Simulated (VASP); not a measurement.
# Y2H2C (P-3m1) in VASP: a series of runs

Y2H2C is run at these levels: PBEsol; tasks: single point.

All numbers are computed with VASP 6.6.1; they aren't measurements. Logs are shortened: lines on timing, memory, paths and dates and some standing lists are left out, and cuts for length are marked.

## 1. The cell of the first run

Symmetry: P-3m1, No. 164, trigonal system. Conventional cell: a = 3.509 Å, b = 3.509 Å, c = 6.237 Å, α = 90.00°, β = 90.00°, γ = 120.00°. Y (site symmetry 3m) has 4 H at 2.28 to 2.37 Å and 3 C at 2.47 Å within 3.0 Å. H (site symmetry 3m) has 4 Y at 2.28 to 2.37 Å and 3 H at 2.43 Å within 3.0 Å. C (site symmetry -3m) has 6 Y at 2.47 Å and 6 H at 3.18 Å within 3.3 Å.

## 2. Single point, PBEsol (strain -0.040 along x and y, +0.040 along z)

INCAR reads:

```
SYSTEM = Y2H2C
PREC = Accurate
ENCUT = 520
EDIFF = 1E-7
ISMEAR = 0
SIGMA = 0.15
LREAL = .False.
LASPH = .True.
NELM = 60
ALGO = Normal
ISIF = 2
LWAVE = .False.
LCHARG = .False.
GGA = PS
NBANDS = 22
```

KPOINTS reads:

```
regular mesh
0
Gamma
  18 18 8
  0 0 0
```

POSCAR reads:

```
Y2H2C
1.0
    3.5093749749      0.0000000000      0.0000000000
   -1.7546874874      3.0392078797      0.0000000000
    0.0000000000      0.0000000000      6.2371920000
Y H C
2 2 1
Direct
    0.3333333333      0.6666666667      0.2265000000
    0.6666666667      0.3333333333      0.7735000000
    0.3333333333      0.6666666667      0.6070000000
    0.6666666667      0.3333333333      0.3930000000
    0.0000000000      0.0000000000      0.0000000000
```

Potentials or basis: VASP PAW PBE potentials, release 64 (Y_sv, H, C).

The run is started by

```sh
> cat potpaw_PBE.64/Y_sv/POTCAR potpaw_PBE.64/H/POTCAR potpaw_PBE.64/C/POTCAR > POTCAR
> mpirun -np 1 vasp_std > vasp.out
```

OUTCAR:

```text
SYSTEM = Y2H2C
   PREC = Accurate
   ENCUT = 520
   EDIFF = 1E-7
   ISMEAR = 0
   LREAL = .False.
   LASPH = .True.
   NELM = 60
   ISIF = 2
   GGA = PS

 ion  position               nearest neighbor table
   1  0.333  0.667  0.227-   4 2.28   4 2.28   4 2.28   3 2.37   5 2.47   5 2.47   5 2.47   2 3.48
                             2 3.48   2 3.48   2 3.97   2 3.97   2 3.97
   2  0.667  0.333  0.773-   3 2.28   3 2.28   3 2.28   4 2.37   5 2.47   5 2.47   5 2.47   1 3.48
                             1 3.48   1 3.48   1 3.97   1 3.97   1 3.97
   3  0.333  0.667  0.607-   2 2.28   2 2.28   2 2.28   1 2.37
   4  0.667  0.333  0.393-   1 2.28   1 2.28   1 2.28   2 2.37
   5  0.000  0.000  0.000-   1 2.47   2 2.47   2 2.47   1 2.47   2 2.47   1 2.47

  LATTYP: Found a hexagonal cell.
 ALAT       =     3.5093749749
 C/A-ratio  =     1.7772942603

  Lattice vectors:

 A1 = (   3.5093749749,   0.0000000000,   0.0000000000)
 A2 = (  -1.7546874874,   3.0392078797,   0.0000000000)
 A3 = (   0.0000000000,   0.0000000000,   6.2371920000)

Analysis of symmetry for initial positions (statically):
=====================================================================
 Subroutine PRICEL returns:
 Original cell was already a primitive cell.

 Routine SETGRP: Setting up the symmetry group for a
 hexagonal supercell.

 Subroutine GETGRP returns: Found 12 space group operations
 (whereof 12 operations were pure point group operations)
 out of a pool of 24 trial point group operations.

The static configuration has the point symmetry D_3d.

Analysis of symmetry for dynamics (positions and initial velocities):
=====================================================================
 Subroutine PRICEL returns:
 Original cell was already a primitive cell.

 Routine SETGRP: Setting up the symmetry group for a
 hexagonal supercell.

 Subroutine GETGRP returns: Found 12 space group operations
 (whereof 12 operations were pure point group operations)
 out of a pool of 24 trial point group operations.

The dynamic configuration has the point symmetry D_3d.

 Subroutine INISYM returns: Found 12 space group operations
 (whereof 12 operations are pure point group operations),
 and found     1 'primitive' translations

----------------------------------------------------------------------------------------

                                     Primitive cell

  volume of cell :      66.5241

  direct lattice vectors                    reciprocal lattice vectors
     3.509374975  0.000000000  0.000000000     0.284951026  0.164516552  0.000000000
    -1.754687487  3.039207880  0.000000000     0.000000000  0.329033103  0.000000000
     0.000000000  0.000000000  6.237192000     0.000000000  0.000000000  0.160328558

  length of vectors
     3.509374975  3.509374975  6.237192000     0.329033103  0.329033103  0.160328558

  position of ions in fractional coordinates (direct lattice)
     0.333333333  0.666666667  0.226500000
     0.666666667  0.333333333  0.773500000
     0.333333333  0.666666667  0.607000000
     0.666666667  0.333333333  0.393000000
     0.000000000  0.000000000  0.000000000

  ion indices of the primitive-cell ions
   primitive index   ion index
                 1           1
                 2           2
                 3           3
                 4           4
                 5           5

----------------------------------------------------------------------------------------

 KPOINTS: regular mesh

Automatic generation of k-mesh.
 Grid dimensions read from file:
 generate k-points for:   18   18    8

 Generating k-lattice:

  Cartesian coordinates                     Fractional coordinates (reciprocal lattice)
     0.015830613  0.009139808  0.000000000     0.055555556 -0.000000000  0.000000000
     0.000000000  0.018279617  0.000000000     0.000000000  0.055555556  0.000000000
     0.000000000  0.000000000  0.020041070     0.000000000  0.000000000  0.125000000

  Length of vectors
     0.018279617  0.018279617  0.020041070

  Shift w.r.t. Gamma in fractional coordinates (k-lattice)
     0.000000000  0.000000000  0.000000000

 Subroutine IBZKPT returns following result:
 ===========================================

 Found    266 irreducible k-points:

 Following reciprocal coordinates:
            Coordinates               Weight
  0.000000  0.000000  0.000000      1.000000
  0.055556 -0.000000  0.000000      6.000000
  0.111111 -0.000000  0.000000      6.000000
  0.166667  0.000000  0.000000      6.000000
  0.222222 -0.000000  0.000000      6.000000
  0.277778  0.000000  0.000000      6.000000
[... 16 lines left out ...]
  0.333333  0.111111  0.000000     12.000000
  0.388889  0.111111  0.000000     12.000000
 [... further k-points ...]
   k-points           NKPTS =    266   k-points in BZ     NKDIM =    266   number of bands    NBANDS=     22
   number of dos      NEDOS =    301   number of ions     NIONS =      5
   total plane-waves  NPLWV =  37632
   dimension x,y,z NGX =    28 NGY =   28 NGZ =   48
   dimension x,y,z NGXF=    56 NGYF=   56 NGZF=   96
   ions per type =               2   2   1
   NGX,Y,Z   is equivalent  to a cutoff of  13.26, 13.26, 12.79 a.u.
   NGXF,Y,Z  is equivalent  to a cutoff of  26.53, 26.53, 25.59 a.u.
 SYSTEM =  Y2H2C
   PREC   = accura    normal or accurate (medium, high low for compatibility)
   ISTART =      0    job   : 0-new  1-cont  2-samecut
   ICHARG =      2    charge: 1-file 2-atom 10-const
   ISPIN  =      1    spin polarized calculation?
   LNONCOLLINEAR =      F non collinear calculations
   LSORBIT =      F    spin-orbit coupling
   LASPH  =      T    aspherical Exc in radial PAW
   ENCUT  =  520.0 eV  38.22 Ry    6.18 a.u.   6.53  6.53 11.60*2*pi/ulx,y,z
   NELM   =     60;   NELMIN=  2; NELMDL= -5     # of ELM steps
   EDIFF  = 0.1E-06   stopping-criterion for ELM
   LREAL  =      F    real-space projection
   EDIFFG = 0.1E-05   stopping-criterion for IOM
   NSW    =      0    number of steps for IOM
   IBRION =     -1    ionic relax: 0-MD 1-quasi-New 2-CG
   NFREE  =      0    steps in history (QN), initial steepest desc. (CG)
   ISIF   =      2    stress and relaxation
   ISYM   =      2    0-nonsym 1-usesym 2-fastsym
   POTIM  = 0.5000    time-step for ionic-motion
   TEBEG  =    0.0;   TEEND  =   0.0 temperature during run
   PSTRESS=    0.0 pullay stress
   NELECT =      28.0000    total number of electrons
   NUPDOWN=      -1.0000    fix difference up-down
   EMIN   =  10.00;   EMAX   =-10.00  energy-range for DOS
   EFERMI =   0.00;   METHOD = LEGACY
   ISMEAR =     0;   SIGMA  =   0.15  broadening in eV -4-tet -1-fermi 0-gaus
   EFERMI_NEDOS =   21; number of points for ismear=-14 and -15
   IALGO  =     38    algorithm
   IMIX   =      4    mixing-type and parameters
     AMIX     =   0.40;   BMIX     =  1.00
     AMIX_MAG =   1.60;   BMIX_MAG =  1.00
  volume/ion in A,a.u.               =      13.30        89.79
  Fermi-wavevector in a.u.,A,eV,Ry     =   1.226877  2.318462 20.479864  1.505228
  Thomas-Fermi vector in A             =   2.361862
   LORBIT       =      0    0 simple, 1 ext, 2 COOP (PROOUT), +10 PAW based schemes
   GGA     = PS    functional components
   LHFCALC =     F    Hartree Fock is set to
   AEXX    =    0.0000 exact exchange contribution
   IVDW    =     0    specifies the selected vdW correction
   LEPSILON=     F    determine dielectric tensor
   LRPA    =     F    only Hartree local field effects (RPA)
 non-spin polarized calculation
 Gauss-broadening in eV      SIGMA  =   0.15
  energy-cutoff  :      520.00
  volume of cell :       66.52
 maximum number of plane-waves:      1819
 NGX is ok and might be reduce to    28
   NGX = 13   NGY = 13   NGZ = 23

 number of electron      28.0000000 magnetization

 Free energy of the ion-electron system (eV)
  ---------------------------------------------------
  ext. energy  EPLUGINS =         0.00000000
  ---------------------------------------------------
  free energy    TOTEN  =       -32.63510218 eV

  energy without entropy =      -32.62477506  energy(sigma->0) =      -32.62993862

 E-fermi :   3.0578     XC(G=0): -10.5087

 val. band max:        2.9678390709   @ k =   0.1111   0.0556   0.0000
 cond. band min:       3.0585418586   @ k =   0.3889   0.0556   0.1250
 fundamental gap:      0.0907027877
 Fermi energy:         3.0577635695

 k-point     1 :       0.0000    0.0000    0.0000
  band No.  band energies     occupation
      1     -37.9861      2.00000
      2     -37.9219      2.00000
      3     -18.4513      2.00000
      4     -17.8067      2.00000
      5     -17.7906      2.00000
      6     -17.7906      2.00000
[... 14 lines left out ...]
     21       7.8209      0.00000
     22       9.3855      0.00000

 k-point     2 :       0.0556   -0.0000    0.0000
  band No.  band energies     occupation
      1     -37.9837      2.00000
      2     -37.9203      2.00000
      3     -18.4437      2.00000
      4     -17.8227      2.00000
      5     -17.7970      2.00000
      6     -17.7964      2.00000
[... 14 lines left out ...]
     21       8.0440      0.00000
     22       9.6086      0.00000

 k-point     3 :       0.1111   -0.0000    0.0000
  band No.  band energies     occupation
      1     -37.9768      2.00000
      2     -37.9160      2.00000
      3     -18.4218      2.00000
      4     -17.8814      2.00000
      5     -17.8159      2.00000
      6     -17.8146      2.00000
[... 14 lines left out ...]
     21       8.4301      0.00000
     22       9.6877      0.00000

 k-point     4 :       0.1667    0.0000    0.0000
  band No.  band energies     occupation
      1     -37.9661      2.00000
      2     -37.9095      2.00000
      3     -18.3879      2.00000
      4     -17.9735      2.00000
      5     -17.8998      2.00000
      6     -17.8401      2.00000
[... 14 lines left out ...]
     21       9.0617      0.00000
     22       9.6342      0.00000

 k-point     5 :       0.2222   -0.0000    0.0000
  band No.  band energies     occupation
      1     -37.9528      2.00000
      2     -37.9017      2.00000
      3     -18.3474      2.00000
      4     -18.0840      2.00000
      5     -17.9980      2.00000
      6     -17.8701      2.00000
[... 14 lines left out ...]
     21       9.4271      0.00000
     22       9.7833      0.00000

 k-point     6 :       0.2778    0.0000    0.0000
  band No.  band energies     occupation
      1     -37.9381      2.00000
      2     -37.8938      2.00000
      3     -18.3155      2.00000
      4     -18.1912      2.00000
      5     -18.0923      2.00000
      6     -17.9008      2.00000
[... 14 lines left out ...]
     21       9.2639      0.00000
     22       9.7316      0.00000

 k-point     7 :       0.3333    0.0000    0.0000
  band No.  band energies     occupation
      1     -37.9238      2.00000
      2     -37.8868      2.00000
      3     -18.3479      2.00000
      4     -18.2546      2.00000
      5     -18.1455      2.00000
      6     -17.9288      2.00000
[... 324 lines left out ...]
      6     -17.8742      2.00000
[... 14 lines left out ...]
     21       9.6382      0.00000
     22       9.7068      0.00000

 k-point    21 :       0.2222    0.1111    0.0000
  band No.  band energies     occupation
      1     -37.9335      2.00000
      2     -37.8914      2.00000
      3     -18.3068      2.00000
      4     -18.1868      2.00000
      5     -18.1197      2.00000
      6     -17.9175      2.00000
[... 14 lines left out ...]
     21       9.4581      0.00000
     22       9.8756      0.00000

 k-point    22 :       0.2778    0.1111    0.0000
  band No.  band energies     occupation
      1     -37.9198      2.00000
      2     -37.8851      2.00000
      3     -18.3393      2.00000
      4     -18.2494      2.00000
      5     -18.1433      2.00000
      6     -17.9589      2.00000
[... 14 lines left out ...]
     21       9.2051      0.00000
     22      10.1934      0.00000

 k-point    23 :       0.3333    0.1111    0.0000
  band No.  band energies     occupation
      1     -37.9079      2.00000
      2     -37.8807      2.00000
      3     -18.4043      2.00000
      4     -18.2972      2.00000
      5     -18.1179      2.00000
      6     -17.9926      2.00000
[... 14 lines left out ...]
     21       9.3772      0.00000
     22      10.1073      0.00000

 k-point    24 :       0.3889    0.1111    0.0000
  band No.  band energies     occupation
      1     -37.8995      2.00000
      2     -37.8784      2.00000
      3     -18.4516      2.00000
      4     -18.3318      2.00000
      5     -18.0857      2.00000
      6     -18.0151      2.00000
[... 14 lines left out ...]
     21       9.6175      0.00000
     22       9.9199      0.00000

 [... further k-points ...]
[... 5 lines left out ...]
  --------------------------------------------------------------------------------------
  -------------------------------------------------------------------------------------
  Total        2.6090124      2.6090124     -2.8556973      0.0000000      0.0000000      0.0000000
  in kB       62.8358405     62.8358405    -68.7770363      0.0000000      0.0000000      0.0000000
  external PRESSURE =      18.9648816 kB  Pullay stress =       0.0000000 kB

 VOLUME and BASIS-vectors are now :
 -----------------------------------------------------------------------------
  energy-cutoff  :      520.00
  volume of cell :       66.52
      direct lattice vectors                 reciprocal lattice vectors
     3.509374975  0.000000000  0.000000000     0.284951026  0.164516552  0.000000000
    -1.754687487  3.039207880  0.000000000     0.000000000  0.329033103  0.000000000
     0.000000000  0.000000000  6.237192000     0.000000000  0.000000000  0.160328558

 POSITION                                       TOTAL-FORCE (eV/Angst)
 -----------------------------------------------------------------------------------
     -0.00000      2.02614      1.41272         0.000000     -0.000000     -0.472865
      1.75469      1.01307      4.82447        -0.000000      0.000000      0.472865
     -0.00000      2.02614      3.78598        -0.000000      0.000000     -0.024358
      1.75469      1.01307      2.45122         0.000000      0.000000      0.024358
      0.00000      0.00000      0.00000        -0.000000      0.000000      0.000000
 -----------------------------------------------------------------------------------
    total drift:                                0.000000     -0.000000      0.000000

  FREE ENERGIE OF THE ION-ELECTRON SYSTEM (eV)
  ---------------------------------------------------
  free  energy   TOTEN  =       -32.6351021785 eV

  energy  without entropy=      -32.6247750630  energy(sigma->0) =      -32.62993862
```

Run time: 8.2 min. Hardware: 1 thread of Intel Xeon 6975P-C (Granite Rapids), shared host; peak memory 0.5 GiB.

Results:

```
Free energy            : -32.6351 eV
Pressure               : 1.9 GPa
Largest force          : 0.473 eV/Å
Band gap on the k mesh : zero (bands 14 and 15 overlap by 1.10 eV)
```

Forces in eV/Å, atoms in the order of the input:
```
Y    0.000  0.000 -0.473
Y    0.000  0.000  0.473
H    0.000  0.000 -0.024
H    0.000  0.000  0.024
C    0.000  0.000  0.000
```

Levels at points of the mesh, in eV from the Fermi level:
```csv
k point,band 12,band 13,band 14,band 15,band 16,band 17
"(0.00, 0.00, 0.00)",-0.27,-0.27,0.83,2.01,3.10,3.10
"(0.50, 0.00, 0.00)",-1.62,-0.69,-0.35,-0.27,4.22,4.93
"(0.00, 0.00, 0.50)",-1.51,-0.34,-0.34,2.84,2.84,4.43
"(0.50, 0.00, 0.50)",-2.49,-0.69,-0.21,0.61,2.71,4.03
```

Caveat: the cell differs from its parent crystal (strain -0.040 along x and y, +0.040 along z); the stress differs along the axes, from -7 to 6 GPa; the PAW data sets were made with another functional, which shifts forces and pressure a little.

## 3. Single point, PBEsol (strain +0.000 along x and y, -0.040 along z)

INCAR reads:

```
ALGO = Normal ; EDIFF = 1E-6
ENCUT = 520 ; GGA = PS
ISIF = 2 ; ISMEAR = 0
LASPH = T ; LCHARG = F
LREAL = F ; LWAVE = F
NBANDS = 22 ; NELM = 100
PREC = Accurate ; SIGMA = 0.15
```

KPOINTS reads:

```
k-points
0
Gamma
  18 18 8
```

POSCAR, as its differences from that of step 2:

```diff
@@ -2,5 +2,5 @@
 1.0
-    3.5093749749      0.0000000000      0.0000000000
-   -1.7546874874      3.0392078797      0.0000000000
-    0.0000000000      0.0000000000      6.2371920000
+    3.6555989322      0.0000000000      0.0000000000
+   -1.8277994661      3.1658415413      0.0000000000
+    0.0000000000      0.0000000000      5.7574080000
 Y H C
```

Potentials or basis: VASP PAW PBE potentials, release 64 (Y_sv, H, C).

The run is started by

```sh
> cat potpaw_PBE.64/Y_sv/POTCAR potpaw_PBE.64/H/POTCAR potpaw_PBE.64/C/POTCAR > POTCAR
> mpirun -np 1 vasp_std > vasp.out
```

Run time: 8.1 min. Hardware: 1 thread of Intel Xeon 6975P-C (Granite Rapids), shared host; peak memory 0.51 GiB.

It converged, with:

- Free energy: -32.7489 eV
- Pressure: 1.7 GPa
- Largest force: 0.225 eV/Å
- Band gap on the k mesh: zero (bands 14 and 15 overlap by 1.13 eV)

Forces in eV/Å, atoms in the order of the input:
```
Y    0.000  0.000  0.196
Y    0.000  0.000 -0.196
H    0.000  0.000  0.225
H    0.000  0.000 -0.225
C    0.000  0.000  0.000
```

Stress tensor (GPa, compression positive):
```
-0.40  0.00  0.00
 0.00 -0.40  0.00
 0.00  0.00  6.04
```

Levels at points of the mesh, in eV from the Fermi level:
| k point | band 12 | band 13 | band 14 | band 15 | band 16 | band 17 |
| --- | --- | --- | --- | --- | --- | --- |
| (0.00, 0.00, 0.00) | -0.75 | -0.75 | 0.97 | 2.97 | 3.01 | 3.01 |
| (0.50, 0.00, 0.00) | -1.27 | -0.68 | -0.57 | -0.17 | 4.34 | 5.14 |
| (0.00, 0.00, 0.50) | -1.30 | -0.86 | -0.86 | 2.48 | 2.48 | 4.46 |
| (0.50, 0.00, 0.50) | -2.49 | -0.67 | -0.49 | 0.76 | 3.06 | 3.61 |

Caveat: the cell differs from its parent crystal (strain +0.000 along x and y, -0.040 along z); the stress differs along the axes, from -0 to 6 GPa; the PAW data sets were made with another functional, which shifts forces and pressure a little.

[end of part 1 of 3]

The gap in the log of VASP goes by the Fermi energy; the results here count the filled bands.